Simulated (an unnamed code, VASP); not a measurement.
## LaSF in two plane-wave programs

Wanted: the spread between two codes on one cell, functional and k mesh.

Calculated with the unnamed code; plane waves, with VASP 6.6.1 beside it; single point at LDA.

### Step 1. Starting point

It takes space group P4/nmm (No. 129, tetragonal). The conventional cell has a = 4.044 Å, b = 4.044 Å, c = 7.004 Å, α = 90.00°, β = 90.00°, γ = 90.00°. Nearest to La lie 4 F at 2.59 Å and 5 S at 2.94 to 2.98 Å. Nearest to S lie 5 La at 2.94 to 2.98 Å. F has 4 La at 2.59 Å nearest. Farther neighbours and most contacts between anions are not listed.

As a file:

```
La S F
1.0
     4.04380    0.00000    0.00000
     0.00000    4.04380    0.00000
     0.00000    0.00000    7.00410
La S F
2 2 2
Direct
  0.00000 0.50000 0.76995
  0.50000 0.00000 0.23005
  0.00000 0.50000 0.34960
  0.50000 0.00000 0.65040
  0.50000 0.50000 0.00000
  0.00000 0.00000 0.00000
```

### Step 2. VASP: single point, LDA

With cell and atoms fixed, the geometry can't cause a difference; cores, projectors, grids and the points listed under the comparison can.

Lines of VASP's logs that name or quote its potential files are left out.

Input file INCAR:

```
SYSTEM = LaSF
PREC = Accurate
ENCUT = 520
EDIFF = 1E-07
NELM = 100
ISMEAR = 0
SIGMA = 0.01
LREAL = .FALSE.
ALGO = Normal
GGA = CA
NBANDS = 30
LASPH = .TRUE.
LORBIT = 11
LWAVE = .FALSE.
LCHARG = .FALSE.
KPAR = 2
```

Input file POSCAR:

```
LaSF
1.0
    4.0438000000      0.0000000000      0.0000000000
    0.0000000000      4.0438000000      0.0000000000
    0.0000000000      0.0000000000      7.0041000000
La S F
2 2 2
Direct
    0.0000000000      0.5000000000      0.7699500000
    0.5000000000      0.0000000000      0.2300500000
    0.0000000000      0.5000000000      0.3496000000
    0.5000000000      0.0000000000      0.6504000000
    0.5000000000      0.5000000000      0.0000000000
    0.0000000000      0.0000000000      0.0000000000
```

Input file KPOINTS:

```
Automatic mesh
0
Gamma
5 5 3
0 0 0
```

PAW data sets: La, S and F (PBE family, release 64).

Launch:

```
mpirun -np 2 vasp_std
```

Numbers of over 12 decimals in the logs are rounded to 6 here.

Output:

```text
[banner, memory and clock lines left out]
running    2 mpi-ranks, on    1 nodes
 distrk:  each k-point on    1 cores,    2 groups
 distr:  one band on    1 cores,    1 groups

 POSCAR found type information on POSCAR LaS F
 POSCAR found :  3 types and       6 ions
|                                                                             |
|               ----> ADVICE to this user running VASP <----                  |
|                                                                             |
|     You enforced a specific xc type in the INCAR file but a different       |
|     [... a line on the potential file left out ...]
|     I HOPE YOU KNOW WHAT YOU ARE DOING!                                     |
|                                                                             |

 LDA part: xc-table for (Slater(with rela. corr.)+CA(PZ))
 , standard interpolation
 POSCAR, INCAR and KPOINTS ok, starting setup
 FFT: planning ... GRIDC
 FFT: planning ... GRID_SOFT
 FFT: planning ... GRID
 WAVECAR not read
 entering main loop
       N       E                     dE             d eps       ncg     rms          rms(c)
DAV:   1     0.548779902316E+03    0.54878E+03   -0.18821E+04   736   0.231E+03
DAV:   2     0.118717909336E+03   -0.43006E+03   -0.41071E+03   936   0.379E+02
DAV:   3    -0.184008960599E+02   -0.13712E+03   -0.13340E+03  1204   0.207E+02
DAV:   4    -0.444063850680E+02   -0.26005E+02   -0.25719E+02  1304   0.871E+01
DAV:   5    -0.456421075067E+02   -0.12357E+01   -0.12339E+01  1120   0.205E+01    0.783E+00
DAV:   6    -0.444269536556E+02    0.12152E+01   -0.91750E+00  1256   0.185E+01    0.433E+00
DAV:   7    -0.444444389600E+02   -0.17485E-01   -0.98709E-01  1240   0.654E+00    0.261E+00
DAV:   8    -0.444260722332E+02    0.18367E-01   -0.11135E-01  1360   0.326E+00    0.577E-01
DAV:   9    -0.444249972112E+02    0.10750E-02   -0.97726E-03  1280   0.587E-01    0.152E-01
DAV:  10    -0.444249463031E+02    0.50908E-04   -0.17952E-03  1368   0.343E-01    0.570E-02
DAV:  11    -0.444249809026E+02   -0.34600E-04   -0.14686E-04  1216   0.660E-02    0.251E-02
DAV:  12    -0.444249875787E+02   -0.66760E-05   -0.25792E-05  1336   0.374E-02    0.502E-03
DAV:  13    -0.444249875943E+02   -0.15625E-07   -0.31259E-06  1128   0.117E-02    0.262E-03
DAV:  14    -0.444249875778E+02    0.16545E-07   -0.22621E-07   736   0.535E-03
   1 F= -.44424988E+02 E0= -.44424988E+02  d E =-.141181E-22
```

OUTCAR, selected parts (step 2):

```text
ion  position               nearest neighbor table
   1  0.000  0.500  0.770-   5 2.59   6 2.59   6 2.59   5 2.59   3 2.94   4 2.98   4 2.98   4 2.98
                             4 2.98
   2  0.500  0.000  0.230-   5 2.59   6 2.59   5 2.59   6 2.59   4 2.94   3 2.98   3 2.98   3 2.98
                             3 2.98
   3  0.000  0.500  0.350-   1 2.94   2 2.98   2 2.98   2 2.98   2 2.98
   4  0.500  0.000  0.650-   2 2.94   1 2.98   1 2.98   1 2.98   1 2.98
   5  0.500  0.500  0.000-   1 2.59   2 2.59   2 2.59   1 2.59
   6  0.000  0.000  0.000-   1 2.59   2 2.59   1 2.59   2 2.59

  LATTYP: Found a simple tetragonal cell.
 ALAT       =     4.0438000000
 C/A-ratio  =     1.7320589544

 Subroutine GETGRP returns: Found 16 space group operations
 (whereof  8 operations were pure point group operations)

The static configuration has the point symmetry D_2d.
 The point group associated with its full space group is D_4h.

 Found     12 irreducible k-points:

   k-points           NKPTS =     12   k-points in BZ     NKDIM =     12   number of bands    NBANDS=     30

   dimension x,y,z NGX =    30 NGY =   30 NGZ =   54
   dimension x,y,z NGXF=    60 NGYF=   60 NGZF=  108

   ENCUT  =  520.0 eV  38.22 Ry    6.18 a.u.   7.52  7.52 13.02*2*pi/ulx,y,z

   NELECT =      48.0000    total number of electrons

 k-points in reciprocal lattice and weights: Automatic mesh
   0.00000000  0.00000000  0.00000000       0.013
   0.20000000  0.00000000  0.00000000       0.053
   0.40000000  0.00000000  0.00000000       0.053
   0.20000000  0.20000000  0.00000000       0.053
   0.40000000  0.20000000  0.00000000       0.107
   0.40000000  0.40000000  0.00000000       0.053
   0.00000000  0.00000000  0.33333333       0.027
   0.20000000  0.00000000  0.33333333       0.107
   0.40000000  0.00000000  0.33333333       0.107
   0.20000000  0.20000000  0.33333333       0.107
   0.40000000  0.20000000  0.33333333       0.213
   0.40000000  0.40000000  0.33333333       0.107

 average (electrostatic) potential at core
       1 -96.7094       2 -96.7094       3 -83.4157       4 -83.4157       5 -73.2190
       6 -73.2190

 E-fermi :   6.0770

 k-point     1 :       0.0000    0.0000    0.0000
  band No.  band energies     occupation
    ...
     20       4.7610      2.00000
     21       4.7610      2.00000
     22       5.9709      2.00000
     23       5.9709      2.00000
     24       6.0113      2.00000
     25       7.3374      0.00000
     26       8.6475      0.00000
     27       9.1850      0.00000
     28       9.1852      0.00000
     29       9.1956      0.00000
    ...

 k-point     2 :       0.2000    0.0000    0.0000
  band No.  band energies     occupation
    ...
     20       4.3258      2.00000
     21       4.5548      2.00000
     22       5.1310      2.00000
     23       5.3994      2.00000
     24       5.9076      2.00000
     25       8.1423      0.00000
     26       8.8553      0.00000
     27       9.2274      0.00000
     28       9.2378      0.00000
     29       9.2613      0.00000
    ...

 k-point     3 :       0.4000    0.0000    0.0000
  band No.  band energies     occupation
    ...
     20       4.0216      2.00000
     21       4.3392      2.00000
     22       4.6203      2.00000
     23       4.7227      2.00000
     24       5.4346      2.00000
     25       8.9886      0.00000
     26       9.0441      0.00000
     27       9.3225      0.00000
     28       9.3321      0.00000
     29       9.3427      0.00000
    ...

  Total       -4.1488049     -4.1488049     -4.4118824      0.0000000     -0.0000000      0.0000000
  in kB      -58.0365941    -58.0365941    -61.7167193      0.0000000     -0.0000000      0.0000000
  external PRESSURE =     -59.2633025 kB  Pullay stress =       0.0000000 kB

  energy-cutoff  :      520.00
  volume of cell :      114.53
      direct lattice vectors                 reciprocal lattice vectors
     4.043800000  0.000000000  0.000000000     0.247292151  0.000000000  0.000000000
     0.000000000  4.043800000  0.000000000     0.000000000  0.247292151  0.000000000
     0.000000000  0.000000000  7.004100000     0.000000000  0.000000000  0.142773518

 POSITION                                       TOTAL-FORCE (eV/Angst)
 -----------------------------------------------------------------------------------
      0.00000      2.02190      5.39281         0.000000      0.000000      0.163461
      2.02190      0.00000      1.61129        -0.000000     -0.000000     -0.163461
      0.00000      2.02190      2.44863         0.000000     -0.000000     -0.016588
      2.02190      0.00000      4.55547        -0.000000     -0.000000      0.016588
      2.02190      2.02190      0.00000         0.000000      0.000000     -0.000000
      0.00000      0.00000      0.00000         0.000000     -0.000000     -0.000000
 -----------------------------------------------------------------------------------
    total drift:                                0.000000      0.000000     -0.000000

  FREE ENERGIE OF THE ION-ELECTRON SYSTEM (eV)
  ---------------------------------------------------
  free  energy   TOTEN  =       -44.4249875778 eV

  energy  without entropy=      -44.4249875778  energy(sigma->0) =      -44.42498758

 total charge
# of ion       s       p       d       f       tot
--------------------------------------------------
    1        2.033   5.659   0.538   0.180   8.410
    2        2.033   5.659   0.538   0.180   8.410
    3        1.314   2.420   0.000   0.000   3.734
    4        1.314   2.420   0.000   0.000   3.734
    5        1.728   4.332   0.000   0.000   6.060
    6        1.728   4.332   0.000   0.000   6.060
--------------------------------------------------
tot         10.150  24.822   1.076   0.360  36.408

[... 3 further parts left out ...]
```

The PAW data sets were made with PBE, though LDA sets exist; this is a small mismatch.

### Step 3. The unnamed code: single point, LDA

The unnamed code runs on its default PAW (the set named soft_2) files.

The same cell, functional (in two slightly different forms), mesh and smearing now go to the unnamed code, which takes its cutoff from its data sets.

Input file input.yaml:

```yaml
crystal:
  lattice:
    - [4.0438, 0.0, 0.0]
    - [0.0, 4.0438, 0.0]
    - [0.0, 0.0, 7.0041]
  atoms:
    - { symbol: La, position: [0.0, 0.5, 0.76995] }
    - { symbol: La, position: [0.5, 0.0, 0.23005] }
    - { symbol: S, position: [0.0, 0.5, 0.3496] }
    - { symbol: S, position: [0.5, 0.0, 0.6504] }
    - { symbol: F, position: [0.5, 0.5, 0.0] }
    - { symbol: F, position: [0.0, 0.0, 0.0] }
hamiltonian:
  xc: lda
  pseudopotentials: { kind: paw }
kpoints:
  mp_grid: { grid: [5, 5, 3] }
scf:
  occupations: { method: gaussian, width: 0.01 }
  n_extra_bands: 5
output:
  forces: true
  stress: true
  eigenvalues: true
  write_density: true
  write_potential: true
  elf: true
  volumetric_format: npy
```

Launch:

```
dft run input.yaml --threads 4 --pin off --max-ram 9216MiB --backend cpu --events-out ev --progress --plain --runs-dir out
```

Output:

```text
scf.n_extra_bands = 5 over 24 filled bands (N_el = 48.0): the run solves 29 bands
Engine: dft, aarch64-unknown-linux-gnu
Pseudopotentials: kind: paw
Pseudopotential: La, paw, valence charge 11, recommended cutoff 420 eV (normal), La.paw
Pseudopotential: S, paw, valence charge 6, recommended cutoff 420 eV (normal), S.paw
Pseudopotential: F, paw, valence charge 7, recommended cutoff 420 eV (normal), F.paw
Functional definition: SPW92
  exchange = slater_x
  correlation = pw_c
Crystal: 6 atoms, lattice volume = 114.533 Å³
Basis set: ecut = 420 eV, 2255 PW (Γ)
Bands: 29, of which v1, the nominal top of the filled ones, is band 24 counted from 1 (23 counted from 0)
Symmetry: 16 space group operations
Space group: P4/nmm (ITA 129), of the structure as read, at distance tolerance 4.9e-5 Å
k-points: 12 of 75
Non-local potential: La, projectors of the file, l = 0: 3, l = 1: 2, l = 2: 2, l = 3: 3
Non-local potential: S, projectors of the file, l = 0: 2, l = 1: 2, l = 2: 2
Non-local potential: F, projectors of the file, l = 0: 2, l = 1: 2, l = 2: 1
PAW form: soft (Blöchl's): semilocal exchange-correlation on the pseudo side does not see the compensation charge
PAW frozen core: La, regenerated for the run's functional, and the local potential with it (the file was generated under x = pbe(κ = 0.804, μ = 0.219515), c = pbe(β = 0.066725))
PAW frozen core: S, regenerated for the run's functional, and the local potential with it (the file was generated under x = pbe(κ = 0.804, μ = 0.219515), c = pbe(β = 0.066725))
PAW frozen core: F, regenerated for the run's functional, and the local potential with it (the file was generated under x = pbe(κ = 0.804, μ = 0.219515), c = pbe(β = 0.066725))
PAW one-centre angular grid: La, 590 points (default); XC on 64 Gauss nodes
PAW one-centre angular grid: S, 110 points (default); XC on 64 Gauss nodes
PAW one-centre angular grid: F, 110 points (default); XC on 64 Gauss nodes
Initial density: superposition of atomic densities (neutral atoms: chi_scale 0, normalization atom), corrected by the library's trained network
Initial wavefunctions: pseudopotential atomic-orbital guess
Functional: x = slater, c = lda
SCF iter   1: F=—  HF=-15492.329465 eV  |F-HF|=—  |Δ(HF+E_count)|=         —  Δρ=1.34e-2  dr2=1.68e-1  ethr=1.77e-3  ⟨swp⟩=6.5  Hψ=1664  notcnv=0
preconditioner: auto → Resta (q_TF=auto, 2.360 Å⁻¹)  ε∞=5.5  [insulator: Δε(μ)=1.215 eV  Ē_g=10.320 eV  σ=0.010 eV  W_gap=1.00  n_scr=20 (ndim 8)  ℏωp=21.9 eV  f_vac=0.000  D(μ)=0.00/eV (n_scr^D=0)  ε∞_Penn≈5.5]
SCF iter   2: F=—  HF=-15492.290530 eV  |F-HF|=—  |Δ(HF+E_count)|=   3.89e-2  Δρ=4.47e-3  dr2=1.25e-2  ethr=3.50e-4  ⟨swp⟩=3.9  Hψ=829  notcnv=0  defer=8
SCF iter   3: F=—  HF=-15492.288463 eV  |F-HF|=—  |Δ(HF+E_count)|=   2.07e-3  Δρ=1.93e-3  dr2=3.03e-3  ethr=2.61e-5  ⟨swp⟩=3.3  Hψ=707  notcnv=0  defer=8
SCF iter   4: F=—  HF=-15492.288168 eV  |F-HF|=—  |Δ(HF+E_count)|=   2.95e-4  Δρ=8.94e-4  dr2=9.66e-4  ethr=6.30e-6  ⟨swp⟩=3.1  Hψ=605  notcnv=0  defer=8
SCF iter   5: F=—  HF=-15492.288015 eV  |F-HF|=—  |Δ(HF+E_count)|=   1.53e-4  Δρ=1.77e-4  dr2=4.79e-5  ethr=2.01e-6  ⟨swp⟩=2.9  Hψ=488  notcnv=0  defer=8
SCF iter   6: F=—  HF=-15492.288008 eV  |F-HF|=—  |Δ(HF+E_count)|=   7.24e-6  Δρ=1.98e-5  dr2=9.00e-7  ethr=9.99e-8  ⟨swp⟩=2.6  Hψ=577  notcnv=0  defer=8
SCF iter   7: F=-15492.288008 eV  HF=-15492.288008 eV  |F-HF|=9.59e-9  |Δ(HF+E_count)|=   1.79e-7  Δρ=3.31e-6  dr2=2.23e-8  ethr=2.08e-10  ⟨swp⟩=16.9  Hψ=2963  notcnv=0
SCF 1 converged in 7 iterations: F = -15492.288008 eV  dr2 = 2.23e-8
  greatest PAW one-centre occupation: 0.974 electrons in one spin orbital (limit 2), on the La atom at site 1 (counted from 0), in its partial waves of l = 0
SCF converged after 7 iterations
Free energy (F): -15492.288008 eV
Harris-Foulkes:  -15492.288008 eV  (|F-HF|=9.59e-9)
Internal energy: -15492.288008 eV  (E = F + TS)
E sigma→0 (E₀):  -15492.288008 eV
Fermi energy:    9.573262 eV
--- Per-component energies (eV) ---
  E_band       = -91.718744
  E_kinetic    = 1006.632989
  E_local      = -2140.020641  (includes V_loc(G=0)·N_el)
  E_nonlocal   = 409.931158
  E_hartree    = 793.391986
  E_xc         = -626.697272
  E_vxc        = -674.141409  (∫ρ·V_xc dr)
  E_paw        = -12001.556141  (= ΣΔE_a)
  E_vpaw       = -280.906789  (= ΣTr[D̂ρ^β])
  E_aug_tail   = 0.004065  (compensation charges beyond the density's cutoff)
  E_ewald      = -2935.152482
  E_core_change = 1.178331  (= ΣΔE_core)
  E_smearing   = -0.000000  (= −TS)
  E_closure    = 0.000000  (closes the sum)
  Σ components = -15492.288008   (vs F -15492.288008, Δ=0.00e0)
--- Forces (eV/Å), atoms counted from 1 ---
  atom   1  La     0.00000000     0.00000000     0.16351737
  atom   2  La     0.00000000     0.00000000    -0.16351737
  atom   3  S      0.00000000     0.00000000    -0.01556189
  atom   4  S      0.00000000     0.00000000     0.01556189
  atom   5  F     -0.00000000     0.00000000     0.00000000
  atom   6  F     -0.00000000     0.00000000    -0.00000000
  max |Σ_I F_I| component: 3.82e-17 eV/Å
--- Stress (GPa, compression-positive) ---
       -5.821129       0.000000       0.000000
        0.000000      -5.821129       0.000000
        0.000000       0.000000      -6.177881
  P = ⅓ Tr σ = -5.9400 GPa (-59.400 kbar)
--- Band table (eV; the first three rows and the last of 12) ---
  k-point 0: bands = [... 20 lower, 7.6598, 8.8633, 8.8633, 8.9066, 10.2400, 11.4993, 11.9692, 11.9692, ... 1 higher]
  k-point 1: bands = [... 20 lower, 7.7423, 8.3786, 8.7889, 8.7889, 10.5371, 11.1871, 11.9763, 11.9763, ... 1 higher]
  k-point 2: bands = [... 20 lower, 7.4557, 8.0256, 8.2973, 8.8030, 11.0197, 11.6843, 12.0095, 12.0290, ... 1 higher]
  k-point 11: bands = [... 20 lower, 7.8420, 7.8714, 8.1026, 8.4143, 11.8755, 11.8853, 11.9742, 12.0074, ... 1 higher]
```

Run time: 2.5 s. Hardware: 4 threads of Arm Neoverse N1, shared host; peak memory 0.41 GiB.

The run ends at a pressure of -5.94 GPa, with forces up to 0.16 eV/Å.

### Step 4. Side by side

Known differences besides the PAW data sets themselves: the two LDA forms differ slightly; the cutoff is 420 eV in the unnamed code and 520 eV in VASP; the unnamed code makes its cores anew for this functional, VASP keeps those of its PBE data sets. Total energies have different zeros and are not compared.

Compared:

```tsv
quantity	unnamed code	VASP	difference
pressure (GPa)	-5.94	-5.93	-0.01
gap on the k mesh (eV)	1.333	1.326	+0.007
```

Forces (eV/Å; atoms numbered as in POSCAR):

```tsv
atom	unnamed code x, y, z	VASP x, y, z
La1	0.000, 0.000, 0.164	0.000, 0.000, 0.163
La2	0.000, 0.000, -0.164	0.000, 0.000, -0.163
S3	0.000, 0.000, -0.016	0.000, 0.000, -0.017
S4	0.000, 0.000, 0.016	0.000, 0.000, 0.017
F5	0.000, 0.000, 0.000	0.000, 0.000, 0.000
F6	0.000, 0.000, 0.000	0.000, 0.000, 0.000
```

The forces differ by 0.3 meV/Å r.m.s., which is 0.6 % of the r.m.s. force of 0.05 eV/Å (both taken over all components). The unnamed code's pressure holds a Pulay correction of 0.29 GPa; VASP's holds none.

### Step 5. Summary of results

```yaml
r_m_s_force_difference_single_point_lda: 0.34 meV/Å
```

In words: The r.m.s. force difference is 0.34 meV/Å (single point, LDA), within the 12 meV/Å picked in this series as the mark of a large difference. How closely two codes agree says nothing of how well the functional describes the real material.

[Lines on the potential files, build, host, timing and source positions are cut from VASP's logs without a mark.]

[Logs are printed without paths, hosts, clocks, repeated set-up lines and the standing remarks that a program may print on its own settings, such as how far it seeks lower states.]

[Hosts, paths, dates, database ids (printed as entryN), source tags and the programs' standing remarks are cut or masked in the printed files.]
